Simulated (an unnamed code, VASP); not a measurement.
## ZrAs2: VASP beside the unnamed code

Wanted: the spread between two codes on one cell, functional and k mesh. The cell is taken from a series of runs on this material, whose earlier steps may have relaxed, scaled, displaced or heated it; both programs get it as it stands.

Main program and level: unnamed code; plane waves, with VASP 6.6.1 beside it; BLYP with D3(BJ).

## Step 1: Set-up

The structure is orthorhombic, space group Pnma (No. 62). Conventional cell: a = 6.801 Å, b = 3.689 Å, c = 9.027 Å, α = 90.00°, β = 90.00°, γ = 90.00°. Nearest to Zr lie 9 As at 2.78 to 2.94 Å. Nearest to As lie 5 Zr at 2.78 to 2.94 Å and 2 As at 2.90 Å. Nearest to As lie 4 As at 2.59 to 2.90 Å and 4 Zr at 2.78 to 2.90 Å. Farther neighbours are not listed.

## Step 2: VASP: relaxation of cell and atoms, BLYP with D3(BJ)

The relaxed volume is the usual yardstick between codes: in a stiff, nearly cubic crystal its relative difference is about their pressure difference at one cell divided by the bulk modulus.

Lines of VASP's logs that name or quote its potential files are left out.

Input file INCAR:

```
SYSTEM = ZrAs2
PREC = Accurate
ENCUT = 500
EDIFF = 1E-07
NELM = 120
ISMEAR = 0
SIGMA = 0.1
LREAL = .FALSE.
ALGO = Normal
GGA = B5
ALDAX = 1
AGGAX = 1
AGGAC = 1
ALDAC = 0
IVDW = 12
VDW_S6 = 1
VDW_S8 = 2.6996
VDW_A1 = 0.4298
VDW_A2 = 4.2359
NBANDS = 56
LASPH = .TRUE.
LORBIT = 11
LWAVE = .FALSE.
LCHARG = .FALSE.
ISIF = 3
IBRION = 2
NSW = 80
EDIFFG = -0.005
GGA_COMPAT = .FALSE.
NELMIN = 4
KPAR = 2
```

Input file POSCAR:

```
ZrAs2
1.0
    6.8010000000      0.0000000000      0.0000000000
    0.0000000000      3.6890000000      0.0000000000
    0.0000000000      0.0000000000      9.0270000000
Zr As
4 8
Direct
    0.7750000000      0.7500000000      0.8410000000
    0.2250000000      0.2500000000      0.1590000000
    0.7250000000      0.2500000000      0.3410000000
    0.2750000000      0.7500000000      0.6590000000
    0.9190000000      0.7500000000      0.1480000000
    0.0810000000      0.2500000000      0.8520000000
    0.5810000000      0.2500000000      0.6480000000
    0.4190000000      0.7500000000      0.3520000000
    0.8780000000      0.7500000000      0.5410000000
    0.1220000000      0.2500000000      0.4590000000
    0.6220000000      0.2500000000      0.0410000000
    0.3780000000      0.7500000000      0.9590000000
```

Input file KPOINTS:

```
Automatic mesh
0
Gamma
6 8 4
0 0 0
```

The projector-augmented-wave data sets are Zr_sv and As (PBE family, release 64).

Command:

```
$ mpirun -np 2 vasp_std
```

Numbers of over 12 decimals in the logs are rounded to 6 here.

Log:

```text
[banner, memory and clock lines left out]
running    2 mpi-ranks, on    1 nodes
 distrk:  each k-point on    1 cores,    2 groups
 distr:  one band on    1 cores,    1 groups

 POSCAR found type information on POSCAR ZrAs
 POSCAR found :  2 types and      12 ions
|                                                                             |
|               ----> ADVICE to this user running VASP <----                  |
|                                                                             |
|     You enforced a specific xc type in the INCAR file but a different       |
|     [... a line on the potential file left out ...]
|     I HOPE YOU KNOW WHAT YOU ARE DOING!                                     |
|                                                                             |

 LDA part: xc-table for (Slater(with rela. corr.)+VWN5), standard interpolation
 POSCAR, INCAR and KPOINTS ok, starting setup
 FFT: planning ... GRIDC
 FFT: planning ... GRID_SOFT
 FFT: planning ... GRID
 WAVECAR not read
 entering main loop
       N       E                     dE             d eps       ncg     rms          rms(c)
DAV:   1     0.709619795901E+03    0.70962E+03   -0.41571E+04  6728   0.143E+03
DAV:   2    -0.655814934939E+01   -0.71618E+03   -0.69611E+03  7808   0.370E+02
DAV:   3    -0.689268658002E+02   -0.62369E+02   -0.61470E+02  9584   0.881E+01
DAV:   4    -0.737995131780E+02   -0.48726E+01   -0.48556E+01 10672   0.211E+01
DAV:   5    -0.739895185742E+02   -0.19001E+00   -0.18994E+00  9000   0.384E+00    0.266E+01
DAV:   6    -0.695819795731E+02    0.44075E+01   -0.23127E+01  8200   0.140E+01    0.975E+00
DAV:   7    -0.696638925522E+02   -0.81913E-01   -0.16103E+00  9720   0.384E+00    0.491E+00
DAV:   8    -0.696781547426E+02   -0.14262E-01   -0.11046E-01  8664   0.135E+00    0.606E-01
DAV:   9    -0.696796466074E+02   -0.14919E-02   -0.13871E-02  9576   0.381E-01    0.305E-01
DAV:  10    -0.696803276954E+02   -0.68109E-03   -0.30058E-03  9032   0.265E-01    0.465E-02
DAV:  11    -0.696803451722E+02   -0.17477E-04   -0.13887E-04  8312   0.556E-02    0.189E-02
DAV:  12    -0.696803495002E+02   -0.43280E-05   -0.23104E-05  8680   0.212E-02    0.714E-03
DAV:  13    -0.696803500120E+02   -0.51182E-06   -0.22941E-06  9392   0.521E-03    0.279E-03
DAV:  14    -0.696803503073E+02   -0.29535E-06   -0.87639E-07  8072   0.359E-03    0.112E-03
DAV:  15    -0.696803503331E+02   -0.25762E-07   -0.14198E-07  5320   0.151E-03
   1 F= -.84686290E+02 E0= -.84681981E+02  d E =-.846863E+02
[... from here on, the cycles between the ionic steps are left out ...]
   2 F= -.84717980E+02 E0= -.84713296E+02  d E =-.316899E-01
   3 F= -.84717982E+02 E0= -.84713299E+02  d E =-.316925E-01
   4 F= -.84720559E+02 E0= -.84715893E+02  d E =-.257713E-02
   5 F= -.84720672E+02 E0= -.84715994E+02  d E =-.268973E-02
   6 F= -.84721061E+02 E0= -.84716431E+02  d E =-.388571E-03
   7 F= -.84721088E+02 E0= -.84716448E+02  d E =-.416447E-03
   8 F= -.84721144E+02 E0= -.84716497E+02  d E =-.552930E-04
   9 F= -.84721191E+02 E0= -.84716530E+02  d E =-.102295E-03
 curvature:  -1.54 expect dE=-0.503E-04 dE for cont linesearch -0.101E-10
 trial: gam= 0.46194 g(F)=  0.202E-04 g(S)=  0.125E-04 ort = 0.225E-07 (trialstep = 0.132E+01)
 search vector abs. value=  0.492E-04
 bond charge predicted
       N       E                     dE             d eps       ncg     rms          rms(c)
DAV:   1    -0.696577927438E+02    0.88073E-03   -0.41194E-03  6752   0.299E-01    0.282E-02
DAV:   2    -0.696577887390E+02    0.40048E-05   -0.16477E-04  8272   0.528E-02    0.141E-02
DAV:   3    -0.696577828293E+02    0.59097E-05   -0.15274E-05  8616   0.172E-02    0.406E-03
DAV:   4    -0.696577828135E+02    0.15834E-07   -0.17325E-06  9584   0.486E-03    0.195E-03
DAV:   5    -0.696577828814E+02   -0.67917E-07   -0.95903E-08  4888   0.128E-03
  10 F= -.84721215E+02 E0= -.84716574E+02  d E =-.240071E-04
 trial-energy change:   -0.000024  1 .order   -0.000025   -0.000043   -0.000008
 step:   1.7527(harm=  1.6113)  dis= 0.00094  next Energy=   -84.721216 (dE=-0.253E-04)
 reached required accuracy - stopping structural energy minimisation
```

From OUTCAR (step 2):

```text
ion  position               nearest neighbor table
   1  0.775  0.750  0.841-   6 2.78   6 2.78  11 2.78  11 2.78   9 2.80   7 2.86   7 2.86  12 2.90
                             5 2.94   4 3.78   4 3.78
   2  0.225  0.250  0.159-   5 2.78   5 2.78  12 2.78  12 2.78  10 2.80   8 2.86   8 2.86  11 2.90
                             6 2.94   3 3.78   3 3.78
   3  0.725  0.250  0.341-   8 2.78   8 2.78   9 2.78   9 2.78  11 2.80   5 2.86   5 2.86  10 2.90
                             7 2.94   2 3.78   2 3.78
   4  0.275  0.750  0.659-   7 2.78   7 2.78  10 2.78  10 2.78  12 2.80   6 2.86   6 2.86   9 2.90
                             8 2.94   1 3.78   1 3.78
   5  0.919  0.750  0.148-   2 2.78   2 2.78   3 2.86   3 2.86  11 2.90  11 2.90   1 2.94
   6  0.081  0.250  0.852-   1 2.78   1 2.78   4 2.86   4 2.86  12 2.90  12 2.90   2 2.94
   7  0.581  0.250  0.648-   4 2.78   4 2.78   1 2.86   1 2.86   9 2.90   9 2.90   3 2.94
   8  0.419  0.750  0.352-   3 2.78   3 2.78   2 2.86   2 2.86  10 2.90  10 2.90   4 2.94
   9  0.878  0.750  0.541-  10 2.59  10 2.59   3 2.78   3 2.78   1 2.80   7 2.90   7 2.90   4 2.90

  LATTYP: Found a simple orthorhombic cell.
 ALAT       =     3.6890000000
 B/A-ratio  =     1.8435890485
 C/A-ratio  =     2.4470046083

 Subroutine GETGRP returns: Found  8 space group operations
 (whereof  2 operations were pure point group operations)

The static configuration has the point symmetry S_2 .
 The point group associated with its full space group is D_2h.

 Found     60 irreducible k-points:

   k-points           NKPTS =     60   k-points in BZ     NKDIM =     60   number of bands    NBANDS=     56

   dimension x,y,z NGX =    50 NGY =   28 NGZ =   70
   dimension x,y,z NGXF=   100 NGYF=   56 NGZF=  140

   ENCUT  =  500.0 eV  36.75 Ry    6.06 a.u.  12.40  6.73 16.46*2*pi/ulx,y,z

   NELECT =      88.0000    total number of electrons

 k-points in reciprocal lattice and weights: Automatic mesh
   0.00000000  0.00000000  0.00000000       0.005
   0.16666667  0.00000000  0.00000000       0.010
   0.33333333  0.00000000  0.00000000       0.010
   0.50000000  0.00000000  0.00000000       0.005
   0.00000000  0.12500000  0.00000000       0.010
   0.16666667  0.12500000  0.00000000       0.021
   0.33333333  0.12500000  0.00000000       0.021
   0.50000000  0.12500000  0.00000000       0.010
   0.00000000  0.25000000  0.00000000       0.010
[...]
0.33333333  0.50000000  0.50000000       0.010
   0.50000000  0.50000000  0.50000000       0.005

 Edisp (eV)  -15.06252

 average (electrostatic) potential at core
       1 -75.6643       2 -75.6643       3 -75.6643       4 -75.6643       5 -45.7642
       6 -45.7642       7 -45.7642       8 -45.7642       9 -46.5541      10 -46.5541
      11 -46.5541      12 -46.5541

 E-fermi :   8.8999

 k-point     1 :       0.0000    0.0000    0.0000
  band No.  band energies     occupation
    ...
     41       7.4258      2.00000
     42       7.9284      2.00000
     43       8.4142      2.00000
     44       8.5747      2.00000
     45       8.8926      1.08240
     46       9.4703      0.00000
     47       9.7160      0.00000
     48       9.7598      0.00000
     49       9.9599      0.00000
     50      10.2379      0.00000
    ...

 k-point     2 :       0.1667    0.0000    0.0000
  band No.  band energies     occupation
    ...
     40       7.2988      2.00000
     41       7.7163      2.00000
     42       8.0060      2.00000
     43       8.3811      2.00000
     44       8.7690      1.93586
     45       9.2249      0.00000
     46       9.3703      0.00000
     47       9.7412      0.00000
     48       9.7525      0.00000
     49       9.8380      0.00000
    ...

 k-point     3 :       0.3333    0.0000    0.0000
  band No.  band energies     occupation
    ...
     39       7.7019      2.00000
     40       7.7651      2.00000
     41       8.2026      2.00000
     42       8.2141      2.00000
     43       8.2724      2.00000
     44       9.1297      0.00115
     45       9.2148      0.00001
     46       9.4132      0.00000
     47       9.6131      0.00000
     48       9.7037      0.00000
    ...

 Edisp (eV)  -15.06343

  Total       0.01122    -0.00003    -0.00118     0.00000     0.00000     0.00000
  in kB       0.07969    -0.00018    -0.00841     0.00000     0.00000     0.00000
  external pressure =        0.02 kB  Pullay stress =        0.00 kB

  energy-cutoff  :      500.00
  volume of cell :      225.65
      direct lattice vectors                 reciprocal lattice vectors
     6.789294724 -0.000000000  0.000000000     0.147290704  0.000000000  0.000000000
    -0.000000000  3.686221803  0.000000000     0.000000000  0.271280475  0.000000000
     0.000000000  0.000000000  9.016324386     0.000000000  0.000000000  0.110909940

 POSITION                                       TOTAL-FORCE (eV/Angst)
 -----------------------------------------------------------------------------------
      5.25053      2.76467      7.56293        -0.001048      0.000000     -0.003770
      1.53877      0.92156      1.45339         0.001048     -0.000000      0.003770
      4.93341      0.92156      3.05477         0.001048     -0.000000     -0.003770
      1.85588      2.76467      5.96156        -0.001048      0.000000      0.003770
      6.23569      2.76467      1.34099         0.003276     -0.000000      0.000004
      0.55360      0.92156      7.67533        -0.003276      0.000000     -0.000004
      3.94825      0.92156      5.84915        -0.003276      0.000000      0.000004
      2.84105      2.76467      3.16717         0.003276     -0.000000     -0.000004
      5.97280      2.76467      4.89494        -0.000890      0.000000     -0.003021
      0.81650      0.92156      4.12138         0.000890     -0.000000      0.003021
      4.21114      0.92156      0.38678         0.000890     -0.000000     -0.003021
      2.57815      2.76467      8.62954        -0.000890      0.000000      0.003021
 -----------------------------------------------------------------------------------
    total drift:                                0.000000     -0.000000     -0.000000

  FREE ENERGIE OF THE ION-ELECTRON SYSTEM (eV)
  ---------------------------------------------------
  free  energy   TOTEN  =       -84.7212147757 eV

  energy  without entropy=      -84.7119336960  energy(sigma->0) =      -84.71657424

 reached required accuracy - stopping structural energy minimisation

 total charge
# of ion       s       p       d       tot
------------------------------------------
    1        2.150   5.979   1.690   9.819
    2        2.150   5.979   1.690   9.819
    3        2.150   5.979   1.690   9.819
    4        2.150   5.979   1.690   9.819
    5        1.237   1.592   0.037   2.865
    6        1.237   1.592   0.037   2.865
    7        1.237   1.592   0.037   2.865
    8        1.237   1.592   0.037   2.865
    9        1.277   1.514   0.063   2.854
   10        1.277   1.514   0.063   2.854
   11        1.277   1.514   0.063   2.854
   12        1.277   1.514   0.063   2.854
--------------------------------------------------
tot         18.655  36.337   7.158  62.151

[... 3 further parts left out ...]
```

CONTCAR:

```
ZrAs2
   1.00000000000000
     6.7892947242907971   -0.0000000000000000    0.0000000000000000
    -0.0000000000000000    3.6862218032437486    0.0000000000000000
     0.0000000000000000    0.0000000000000000    9.0163243860925615
  Zr              As
     4     8
Direct
     0.7733539070309164    0.7500000000000000    0.8388041535063140
     0.2266460929690835    0.2500000000000000    0.1611958464936858
     0.7266460929690836    0.2500000000000000    0.3388041535063142
     0.2733539070309164    0.7500000000000000    0.6611958464936860
     0.9184596126898524    0.7500000000000000    0.1487293218391260
     0.0815403873101476    0.2500000000000000    0.8512706781608742
     0.5815403873101476    0.2500000000000000    0.6487293218391258
     0.4184596126898524    0.7500000000000000    0.3512706781608740
     0.8797378681722294    0.7500000000000000    0.5428978830725621
     0.1202621318277704    0.2500000000000000    0.4571021169274379
     0.6202621318277706    0.2500000000000000    0.0428978830725622
     0.3797378681722296    0.7500000000000000    0.9571021169274379
```

(Part 1 of 2 ends here.)

[Lines on the potential files, build, host, timing and source positions are cut from VASP's logs without a mark.]

[Logs are printed without paths, hosts, clocks, repeated set-up lines and the standing remarks that a program may print on its own settings, such as how far it seeks lower states.]

[Hosts, paths, dates, database ids (printed as entryN), source tags and the programs' standing remarks are cut or masked in the printed files.]

[VASP runs that did not converge can be left out without a line of their own.]
